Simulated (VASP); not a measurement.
# YPb3 (Pm-3m) in VASP: notebook

The runs below take YPb3 through single point, with r2SCAN.

Program: VASP 6.6.1. These are calculated values, not measurements. Logs are shortened: lines on timing, memory, paths and dates and some standing lists are left out, and cuts for length are marked.

**1. The cell of the first run**

It takes space group Pm-3m (No. 221, cubic). Conventional cell: a = 4.814 Å, b = 4.814 Å, c = 4.814 Å, α = 90.00°, β = 90.00°, γ = 90.00°. Y (site symmetry m-3m) has 12 Pb at 3.40 Å within 4.5 Å. Pb (site symmetry 4/mmm) has 4 Y at 3.40 Å and 8 Pb at 3.40 Å within 4.5 Å.

**2. Single point, r2SCAN**

POSCAR

```
YPb3
1.0
    4.8140000000      0.0000000000      0.0000000000
    0.0000000000      4.8140000000      0.0000000000
    0.0000000000      0.0000000000      4.8140000000
Y Pb
1 3
Direct
    0.0000000000      0.0000000000      0.0000000000
    0.0000000000      0.5000000000      0.5000000000
    0.5000000000      0.0000000000      0.5000000000
    0.5000000000      0.5000000000      0.0000000000
```

INCAR.step1

```
PREC = Accurate ; ENCUT = 520
ISMEAR = -1 ; SIGMA = 0.1
LREAL = F ; LASPH = T
NELM = 80 ; NBANDS = 34
GGA = PE ; ALGO = Normal
EDIFF = 1E-4 ; LWAVE = T
LCHARG = F
```

INCAR.step2

```
PREC = Accurate ; ENCUT = 520
EDIFF = 1E-7 ; ISMEAR = -1
SIGMA = 0.1 ; LREAL = F
LASPH = T ; NELM = 80
ALGO = Normal ; ISIF = 2
LWAVE = F ; LCHARG = T
METAGGA = R2SCAN ; LMIXTAU = T
LELF = T ; LVHAR = T
NBANDS = 34 ; ISTART = 1
```

KPOINTS

```
regular mesh
0
Gamma
  5 5 5
```

Potentials or basis: VASP PAW PBE potentials, release 64 (Y_sv, Pb_d).

Run with:

```bash
> cat potpaw_PBE.64/Y_sv/POTCAR potpaw_PBE.64/Pb_d/POTCAR > POTCAR
> cp INCAR.step1 INCAR
> mpirun -np 1 vasp_std > vasp.out
> cp INCAR.step2 INCAR
> mpirun -np 1 vasp_std > vasp.out
```

OUTCAR:

```text
PREC = Accurate
   ENCUT = 520
   EDIFF = 1E-7
   ISMEAR = -1
   LREAL = F
   LASPH = T
   NELM = 80
   ISIF = 2
   METAGGA = R2SCAN
   ISTART = 1

 ion  position               nearest neighbor table
   1  0.000  0.000  0.000-   2 3.40   3 3.40   4 3.40   2 3.40   3 3.40   2 3.40   4 3.40   2 3.40
                             3 3.40   4 3.40   3 3.40   4 3.40
   2  0.000  0.500  0.500-   1 3.40   3 3.40   4 3.40   1 3.40   4 3.40   1 3.40   3 3.40   1 3.40
                             3 3.40   4 3.40   4 3.40   3 3.40
   3  0.500  0.000  0.500-   1 3.40   2 3.40   4 3.40   1 3.40   4 3.40   2 3.40   4 3.40   4 3.40
                             1 3.40   2 3.40   1 3.40   2 3.40
   4  0.500  0.500  0.000-   1 3.40   2 3.40   3 3.40   2 3.40   3 3.40   1 3.40   3 3.40   3 3.40
                             1 3.40   2 3.40   2 3.40   1 3.40

  LATTYP: Found a simple cubic cell.
 ALAT       =     4.8140000000

  Lattice vectors:

 A1 = (   4.8140000000,   0.0000000000,   0.0000000000)
 A2 = (   0.0000000000,   4.8140000000,   0.0000000000)
 A3 = (   0.0000000000,   0.0000000000,   4.8140000000)

Analysis of symmetry for initial positions (statically):
=====================================================================
 Subroutine PRICEL returns:
 Original cell was already a primitive cell.

 Routine SETGRP: Setting up the symmetry group for a
 simple cubic supercell.

 Subroutine GETGRP returns: Found 48 space group operations
 (whereof 48 operations were pure point group operations)
 out of a pool of 48 trial point group operations.

The static configuration has the point symmetry O_h .

Analysis of symmetry for dynamics (positions and initial velocities):
=====================================================================
 Subroutine PRICEL returns:
 Original cell was already a primitive cell.

 Routine SETGRP: Setting up the symmetry group for a
 simple cubic supercell.

 Subroutine GETGRP returns: Found 48 space group operations
 (whereof 48 operations were pure point group operations)
 out of a pool of 48 trial point group operations.

The dynamic configuration has the point symmetry O_h .

 Subroutine INISYM returns: Found 48 space group operations
 (whereof 48 operations are pure point group operations),
 and found     1 'primitive' translations

----------------------------------------------------------------------------------------

                                     Primitive cell

  volume of cell :     111.5625

  direct lattice vectors                    reciprocal lattice vectors
     4.814000000  0.000000000  0.000000000     0.207727462  0.000000000  0.000000000
     0.000000000  4.814000000  0.000000000     0.000000000  0.207727462  0.000000000
     0.000000000  0.000000000  4.814000000     0.000000000  0.000000000  0.207727462

  length of vectors
     4.814000000  4.814000000  4.814000000     0.207727462  0.207727462  0.207727462

  position of ions in fractional coordinates (direct lattice)
     0.000000000  0.000000000  0.000000000
     0.000000000  0.500000000  0.500000000
     0.500000000  0.000000000  0.500000000
     0.500000000  0.500000000  0.000000000

  ion indices of the primitive-cell ions
   primitive index   ion index
                 1           1
                 2           2
                 3           3
                 4           4

----------------------------------------------------------------------------------------

 KPOINTS: regular mesh

Automatic generation of k-mesh.
 Grid dimensions read from file:
 generate k-points for:    5    5    5

 Generating k-lattice:

  Cartesian coordinates                     Fractional coordinates (reciprocal lattice)
     0.041545492  0.000000000  0.000000000     0.200000000  0.000000000  0.000000000
     0.000000000  0.041545492  0.000000000     0.000000000  0.200000000  0.000000000
     0.000000000  0.000000000  0.041545492     0.000000000  0.000000000  0.200000000

  Length of vectors
     0.041545492  0.041545492  0.041545492

  Shift w.r.t. Gamma in fractional coordinates (k-lattice)
     0.000000000  0.000000000  0.000000000

 Subroutine IBZKPT returns following result:
 ===========================================

 Found     10 irreducible k-points:

 Following reciprocal coordinates:
            Coordinates               Weight
  0.000000  0.000000  0.000000      1.000000
  0.200000  0.000000  0.000000      6.000000
  0.400000  0.000000  0.000000      6.000000
  0.200000  0.200000  0.000000     12.000000
  0.400000  0.200000  0.000000     24.000000
  0.400000  0.400000  0.000000     12.000000
  0.200000  0.200000  0.200000      8.000000
  0.400000  0.200000  0.200000     24.000000
  0.400000  0.400000  0.200000     24.000000
  0.400000  0.400000  0.400000      8.000000
   k-points           NKPTS =     10   k-points in BZ     NKDIM =     10   number of bands    NBANDS=     34
   number of dos      NEDOS =    301   number of ions     NIONS =      4
   total plane-waves  NPLWV =  46656
   dimension x,y,z NGX =    36 NGY =   36 NGZ =   36
   dimension x,y,z NGXF=    72 NGYF=   72 NGZF=   72
   ions per type =               1   3
   NGX,Y,Z   is equivalent  to a cutoff of  12.43, 12.43, 12.43 a.u.
   NGXF,Y,Z  is equivalent  to a cutoff of  24.86, 24.86, 24.86 a.u.
 SYSTEM =  unknown system
   PREC   = accura    normal or accurate (medium, high low for compatibility)
   ISTART =      1    job   : 0-new  1-cont  2-samecut
   ICHARG =      0    charge: 1-file 2-atom 10-const
   ISPIN  =      1    spin polarized calculation?
   LNONCOLLINEAR =      F non collinear calculations
   LSORBIT =      F    spin-orbit coupling
   LASPH  =      T    aspherical Exc in radial PAW
   ENCUT  =  520.0 eV  38.22 Ry    6.18 a.u.   8.95  8.95  8.95*2*pi/ulx,y,z
   NELM   =     80;   NELMIN=  2; NELMDL=  0     # of ELM steps
   EDIFF  = 0.1E-06   stopping-criterion for ELM
   LREAL  =      F    real-space projection
   EDIFFG = 0.1E-05   stopping-criterion for IOM
   NSW    =      0    number of steps for IOM
   IBRION =     -1    ionic relax: 0-MD 1-quasi-New 2-CG
   NFREE  =      0    steps in history (QN), initial steepest desc. (CG)
   ISIF   =      2    stress and relaxation
   ISYM   =      2    0-nonsym 1-usesym 2-fastsym
   POTIM  = 0.5000    time-step for ionic-motion
   TEBEG  =    0.0;   TEEND  =   0.0 temperature during run
   PSTRESS=    0.0 pullay stress
   NELECT =      53.0000    total number of electrons
   NUPDOWN=      -1.0000    fix difference up-down
   EMIN   =  10.00;   EMAX   =-10.00  energy-range for DOS
   EFERMI =   0.00;   METHOD = LEGACY
   ISMEAR =    -1;   SIGMA  =   0.10  broadening in eV -4-tet -1-fermi 0-gaus
   EFERMI_NEDOS =   21; number of points for ismear=-14 and -15
   IALGO  =     38    algorithm
   IMIX   =      4    mixing-type and parameters
     AMIX     =   0.40;   BMIX     =  1.00
     AMIX_MAG =   1.60;   BMIX_MAG =  1.00
  volume/ion in A,a.u.               =      27.89       188.22
  Fermi-wavevector in a.u.,A,eV,Ry     =   1.277401  2.413939 22.201364  1.631754
  Thomas-Fermi vector in A             =   2.410003
   LORBIT       =      0    0 simple, 1 ext, 2 COOP (PROOUT), +10 PAW based schemes
   METAGGA = R2SCAN    functional components
   LHFCALC =     F    Hartree Fock is set to
   AEXX    =    0.0000 exact exchange contribution
   IVDW    =     0    specifies the selected vdW correction
   LEPSILON=     F    determine dielectric tensor
   LRPA    =     F    only Hartree local field effects (RPA)
 non-spin polarized calculation
  energy-cutoff  :      520.00
  volume of cell :      111.56
 maximum number of plane-waves:      3034
 NGX is ok and might be reduce to    36
   NGX = 17   NGY = 17   NGZ = 17

 number of electron      53.0000032 magnetization

 Free energy of the ion-electron system (eV)
  ---------------------------------------------------
  ext. energy  EPLUGINS =         0.00000000
  ---------------------------------------------------
  free energy    TOTEN  =      -190.64571862 eV

  energy without entropy =     -190.59159944  energy(sigma->0) =     -190.61865903

 E-fermi :   7.2277     XC(G=0): -11.2538

 val. band max:        7.2117116999   @ k =   0.2000   0.2000   0.0000
 cond. band min:       7.2825064494   @ k =   0.4000   0.0000   0.0000
 fundamental gap:      0.0707947496
 Fermi energy:         7.2277164139

 k-point     1 :       0.0000    0.0000    0.0000
  band No.  band energies     occupation
      1     -37.8468      2.00000
      2     -17.1725      2.00000
      3     -17.1725      2.00000
      4     -17.1725      2.00000
      5     -10.4759      2.00000
      6     -10.4759      2.00000
[... 26 lines left out ...]
     33       9.3507      0.00000
     34       9.3748      0.00000

 k-point     2 :       0.2000    0.0000    0.0000
  band No.  band energies     occupation
      1     -37.8466      2.00000
      2     -17.1814      2.00000
      3     -17.1735      2.00000
      4     -17.1735      2.00000
      5     -10.4673      2.00000
      6     -10.4285      2.00000
[... 26 lines left out ...]
     33      10.6382      0.00000
     34      10.8789      0.00000

 k-point     3 :       0.4000    0.0000    0.0000
  band No.  band energies     occupation
      1     -37.8464      2.00000
      2     -17.1958      2.00000
      3     -17.1752      2.00000
      4     -17.1752      2.00000
      5     -10.4521      2.00000
      6     -10.3535      2.00000
[... 26 lines left out ...]
     33      10.2025      0.00000
     34      12.7455      0.00000
[... 186 lines left out ...]
 k-point     9 :       0.4000    0.4000    0.2000
  band No.  band energies     occupation
      1     -37.8459      2.00000
      2     -17.1902      2.00000
      3     -17.1885      2.00000
      4     -17.1804      2.00000
      5     -10.3612      2.00000
      6     -10.3215      2.00000
[... 26 lines left out ...]
     33      11.1319      0.00000
     34      12.3396      0.00000

 k-point    10 :       0.4000    0.4000    0.4000
  band No.  band energies     occupation
      1     -37.8457      2.00000
      2     -17.1876      2.00000
      3     -17.1854      2.00000
      4     -17.1854      2.00000
      5     -10.3697      2.00000
      6     -10.3361      2.00000
[... 26 lines left out ...]
     33      12.6755      0.00000
     34      12.6761      0.00000

------------------------ aborting loop because EDIFF is reached ----------------------------------------

  FORCE on cell =-STRESS in cart. coord.  units (eV):
  Direction    XX          YY          ZZ          XY          YZ          ZX
  --------------------------------------------------------------------------------------
  -------------------------------------------------------------------------------------
  Total        1.2481913      1.2481913      1.2481913      0.0000000     -0.0000000      0.0000000
  in kB       17.9255905     17.9255905     17.9255905      0.0000000     -0.0000000      0.0000000
  external PRESSURE =      17.9255905 kB  Pullay stress =       0.0000000 kB

 VOLUME and BASIS-vectors are now :
 -----------------------------------------------------------------------------
  energy-cutoff  :      520.00
  volume of cell :      111.56
      direct lattice vectors                 reciprocal lattice vectors
     4.814000000  0.000000000  0.000000000     0.207727462  0.000000000  0.000000000
     0.000000000  4.814000000  0.000000000     0.000000000  0.207727462  0.000000000
     0.000000000  0.000000000  4.814000000     0.000000000  0.000000000  0.207727462

 POSITION                                       TOTAL-FORCE (eV/Angst)
 -----------------------------------------------------------------------------------
      0.00000      0.00000      0.00000         0.000000      0.000000      0.000000
      0.00000      2.40700      2.40700         0.000000      0.000000      0.000000
      2.40700      0.00000      2.40700         0.000000      0.000000      0.000000
      2.40700      2.40700      0.00000         0.000000      0.000000      0.000000
 -----------------------------------------------------------------------------------
    total drift:                                0.000000      0.000000      0.000000

  FREE ENERGIE OF THE ION-ELECTRON SYSTEM (eV)
  ---------------------------------------------------
  free  energy   TOTEN  =      -190.6457186246 eV

  energy  without entropy=     -190.5915994442  energy(sigma->0) =     -190.61865903
```

It took 2.6 min on 1 thread of Intel Xeon Platinum 8488C (Sapphire Rapids), shared host; peak memory 0.23 GiB.

What came out:

```yaml
Free_energy: -190.6457 eV
Pressure: 1.8 GPa
Band_gap_on_the_k_mesh: zero (an odd number of electrons rules out a gap without spin polarisation)
```

Caveat: the PAW data sets were made with another functional, which shifts forces and pressure a little; spin-orbit coupling is left out, which moves the levels of the heavy elements.

**3. Single point, r2SCAN**

This run uses another cell than the first one, of 28.63 Å³/atom.

POSCAR

```
YPb3
1.0
    4.8564162825      0.0000000000      0.0000000000
    0.0000000000      4.8564162825      0.0000000000
    0.0000000000      0.0000000000      4.8564162825
Y Pb
1 3
Direct
    0.0000000000      0.0000000000      0.0000000000
    0.0000000000      0.5000000000      0.5000000000
    0.5000000000      0.0000000000      0.5000000000
    0.5000000000      0.5000000000      0.0000000000
```

INCAR.step1

```
SYSTEM = YPb3
ALGO = Normal
EDIFF = 1E-4
ENCUT = 520
GGA = PE
ISMEAR = -1
LASPH = .True.
LCHARG = .False.
LREAL = .False.
LWAVE = .True.
NBANDS = 34
NELM = 80
PREC = Accurate
SIGMA = 0.1
```

INCAR.step2

```
SYSTEM = YPb3
ALGO = Normal
EDIFF = 1E-7
ENCUT = 520
ISIF = 2
ISMEAR = -1
ISTART = 1
LASPH = .True.
LCHARG = .True.
LELF = .True.
LMIXTAU = .True.
LREAL = .False.
LVHAR = .True.
LWAVE = .False.
METAGGA = R2SCAN
NBANDS = 34
NELM = 80
PREC = Accurate
SIGMA = 0.1
```

KPOINTS

```
k-points
0
Gamma
  5 5 5
  0 0 0
```

Potentials or basis: VASP PAW PBE potentials, release 64 (Y_sv, Pb_d).

Run with:

```bash
> cat potpaw_PBE.64/Y_sv/POTCAR potpaw_PBE.64/Pb_d/POTCAR > POTCAR
> cp INCAR.step1 INCAR
> mpirun -np 1 vasp_std > vasp.out
> cp INCAR.step2 INCAR
> mpirun -np 1 vasp_std > vasp.out
```

It took 2.7 min on 1 thread of Intel Xeon Platinum 8488C (Sapphire Rapids), shared host; peak memory 0.24 GiB.

It converged, with:

```
Free energy            : -190.6654 eV
Pressure               : 0.2 GPa
Band gap on the k mesh : zero (an odd number of electrons rules out a gap without spin polarisation)
```

Levels at points of the mesh, in eV from the Fermi level:
| k point | band 22 | band 23 | band 24 | band 25 | band 26 | band 27 | band 28 | band 29 | band 30 | band 31 |
| --- | --- | --- | --- | --- | --- | --- | --- | --- | --- | --- |
| (0.00, 0.00, 0.00) | -6.92 | -2.88 | -2.88 | -2.88 | 1.65 | 1.65 | 1.65 | 1.76 | 1.76 | 2.07 |

Caveat: the PAW data sets were made with another functional, which shifts forces and pressure a little; spin-orbit coupling is left out, which moves the levels of the heavy elements.

**4. Single point, r2SCAN**

This run uses another cell than the first one, of 29.38 Å³/atom.

POSCAR

```
YPb3
1.0
    4.8981042982      0.0000000000      0.0000000000
    0.0000000000      4.8981042982      0.0000000000
    0.0000000000      0.0000000000      4.8981042982
Y Pb
1 3
Direct
    0.0000000000      0.0000000000      0.0000000000
    0.0000000000      0.5000000000      0.5000000000
    0.5000000000      0.0000000000      0.5000000000
    0.5000000000      0.5000000000      0.0000000000
```

INCAR.step1

```
ALGO = Normal
EDIFF = 1E-4
ENCUT = 520
GGA = PE
ISMEAR = -1
LASPH = True
LCHARG = False
LREAL = False
LWAVE = True
NBANDS = 34
NELM = 100
PREC = Accurate
SIGMA = 0.1
```

INCAR.step2

```
ALGO = Normal
EDIFF = 1E-6
ENCUT = 520
ISIF = 2
ISMEAR = -1
ISTART = 1
LASPH = True
LCHARG = False
LMIXTAU = True
LREAL = False
LWAVE = False
METAGGA = R2SCAN
NBANDS = 34
NELM = 100
PREC = Accurate
SIGMA = 0.1
```

KPOINTS

```
k-points
0
Gamma
  5 5 5
```

Run with:

```bash
> cat potpaw_PBE.64/Y_sv/POTCAR potpaw_PBE.64/Pb_d/POTCAR > POTCAR
> cp INCAR.step1 INCAR
> mpirun -np 1 vasp_std > vasp.out
> cp INCAR.step2 INCAR
> mpirun -np 1 vasp_std > vasp.out
```

It took 2.2 min on 1 thread of Intel Xeon Platinum 8488C (Sapphire Rapids), shared host; peak memory 0.23 GiB.

The run converged. Its results:

```yaml
Free_energy: -190.6579 eV
Pressure: -1.1 GPa
Band_gap_on_the_k_mesh: zero (an odd number of electrons rules out a gap without spin polarisation)
```

Levels at points of the mesh, in eV from the Fermi level:
| k point | band 24 | band 25 | band 26 | band 27 | band 28 | band 29 |
| --- | --- | --- | --- | --- | --- | --- |
| (0.00, 0.00, 0.00) | -2.80 | -2.80 | 1.62 | 1.62 | 1.62 | 1.70 |

Caveat: the PAW data sets were made with another functional, which shifts forces and pressure a little; spin-orbit coupling is left out, which moves the levels of the heavy elements.

**5. Single point, r2SCAN**

This run uses another cell than the first one, of 30.12 Å³/atom.

POSCAR

```
YPb3
1.0
    4.9390945244      0.0000000000      0.0000000000
    0.0000000000      4.9390945244      0.0000000000
    0.0000000000      0.0000000000      4.9390945244
Y Pb
1 3
Direct
    0.0000000000      0.0000000000      0.0000000000
    0.0000000000      0.5000000000      0.5000000000
    0.5000000000      0.0000000000      0.5000000000
    0.5000000000      0.5000000000      0.0000000000
```

INCAR.step1

```
ALGO = Normal ; EDIFF = 1E-4
ENCUT = 520 ; GGA = PE
ISMEAR = -1 ; LASPH = True
LCHARG = False ; LREAL = False
LWAVE = True ; NBANDS = 34
NELM = 100 ; PREC = Accurate
SIGMA = 0.1
```

INCAR.step2

```
ALGO = Normal ; EDIFF = 1E-7
ENCUT = 520 ; ISIF = 2
ISMEAR = -1 ; ISTART = 1
LASPH = True ; LCHARG = False
LMIXTAU = True ; LREAL = False
LWAVE = False ; METAGGA = R2SCAN
NBANDS = 34 ; NELM = 100
PREC = Accurate ; SIGMA = 0.1
```

KPOINTS is that of step 4.

Run with:

```bash
> cat potpaw_PBE.64/Y_sv/POTCAR potpaw_PBE.64/Pb_d/POTCAR > POTCAR
> cp INCAR.step1 INCAR
> mpirun -np 1 vasp_std > vasp.out
> cp INCAR.step2 INCAR
> mpirun -np 1 vasp_std > vasp.out
```

Run time: 4.3 min. Hardware: 1 thread of Intel Xeon Platinum 8488C (Sapphire Rapids), shared host; peak memory 0.28 GiB.

Results (log left out):

| Property | Result |
| --- | --- |
| Free energy | -190.6270 eV |
| Pressure | -2.3 GPa |
| Band gap on the k mesh | zero (an odd number of electrons rules out a gap without spin polarisation) |

Levels at points of the mesh, in eV from the Fermi level:
```tsv
k point	band 24	band 25	band 26	band 27	band 28	band 29
(0.00, 0.00, 0.00)	-2.73	-2.73	1.59	1.59	1.59	1.65
```

Caveat: the PAW data sets were made with another functional, which shifts forces and pressure a little; spin-orbit coupling is left out, which moves the levels of the heavy elements.

**6. Summary**

| cell | gap on the mesh (eV) | pressure (GPa) |
| --- | --- | --- |
| a = 4.814 Å, 4 atoms | none | 1.8 |
| a = 4.856 Å, 4 atoms | none | 0.2 |
| a = 4.898 Å, 4 atoms | none | -1.1 |
| a = 4.939 Å, 4 atoms | none | -2.3 |

Alike in all rows: task single point; level r2SCAN; potentials or basis VASP PAW PBE potentials, release 64 (Y_sv, Pb_d); no spin polarisation; k mesh 5 × 5 × 5; cutoff (eV) 520; smearing fermi-dirac 0.1 eV.

Caveats: the PAW data sets were made with another functional, which shifts forces and pressure a little; spin-orbit coupling is left out, which moves the levels of the heavy elements.

Absolute energies hang on the potentials; compare differences alone.

The gap in the log of VASP goes by the Fermi energy; the results here count the filled bands.